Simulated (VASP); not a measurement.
# NiO: relaxation of the cell

NiO, Fm-3m (no. 225), 4 atoms in the cell. PBE, DFT+U; PAW potentials Ni, O (PBE set).

## Input

INCAR.step1:
```
  ALGO = Normal
  EDIFF = 1E-8
  EDIFFG = -0.005
  ENCUT = 720
  GGA = PE
  IBRION = 2
  ISIF = 3
  ISMEAR = 0
  ISPIN = 2
  KPAR = 4
  LASPH = T
  LCHARG = F
  LDAU = T
  LDAUJ = 0 0
  LDAUL = 2 -1
  LDAUTYPE = 2
  LDAUU = 6.2 0
  LMAXMIX = 4
  LORBIT = 11
  LREAL = F
  LWAVE = F
  MAGMOM = 1 -1 0 0
  NELM = 120
  NSW = 60
  PREC = Accurate
  SIGMA = 0.02
```

INCAR.step2, as INCAR.step1 but for:
```
- EDIFFG = -0.005
- IBRION = 2
+ EDIFFG = -0.001
+ IBRION = 1
```

KPOINTS:
```
k-points
0
Gamma
  12 12 12
```

POSCAR.step1:
```
NiO
1.0
    4.1718032828      2.0859016414      2.0859016414
    2.0859016414      4.1718032828      2.0859016414
    2.0859016414      2.0859016414      4.1718032828
Ni O
2 2
Direct
    0.0000000000      0.0000000000      0.0000000000
    0.5000000000      0.5000000000      0.5000000000
    0.2500000000      0.2500000000      0.2500000000
    0.7500000000      0.7500000000      0.7500000000
```

Commands (each step's output is kept before the next begins):
```
cat potpaw_PBE.64/Ni/POTCAR potpaw_PBE.64/O/POTCAR > POTCAR
cp INCAR.step1 INCAR
cp POSCAR.step1 POSCAR
mpirun -np 4 vasp_std > vasp.out
cp CONTCAR POSCAR
cp INCAR.step2 INCAR
mpirun -np 4 vasp_std > vasp.out
```

## Result

- Volume (A^3): 36.549
- Pressure left (GPa): 0.00
- Ionic steps: 6
- SCF steps in all: 82

Ionic steps (each pass sets up its plane waves anew for its first cell):

| Pass | Step | Energy (eV) | Volume (A^3/atom) | Pressure (GPa) | SCF steps |
|---|---|---|---|---|---|
| 1 | 1 | -20.48996 | 9.0757 | 1.26 | 23 |
| 1 | 2 | -20.49066 | 9.1696 | -0.65 | 12 |
| 1 | 3 | -20.49092 | 9.1371 | -0.01 | 11 |
| 2 | 4 | -20.49147 | 9.1371 | 0.01 | 23 |
| 2 | 5 | -20.49148 | 9.1378 | -0.00 | 6 |
| 2 | 6 | -20.49148 | 9.1373 | -0.00 | 7 |

The volume after each pass is 9.1371, 9.1373 A^3/atom.

Limits: The moments start antiparallel; another order may lie lower.

VASP 6.6.1 took 2044 s on 4 cores (Intel Xeon 6975P-C (Granite Rapids)), a shared host.
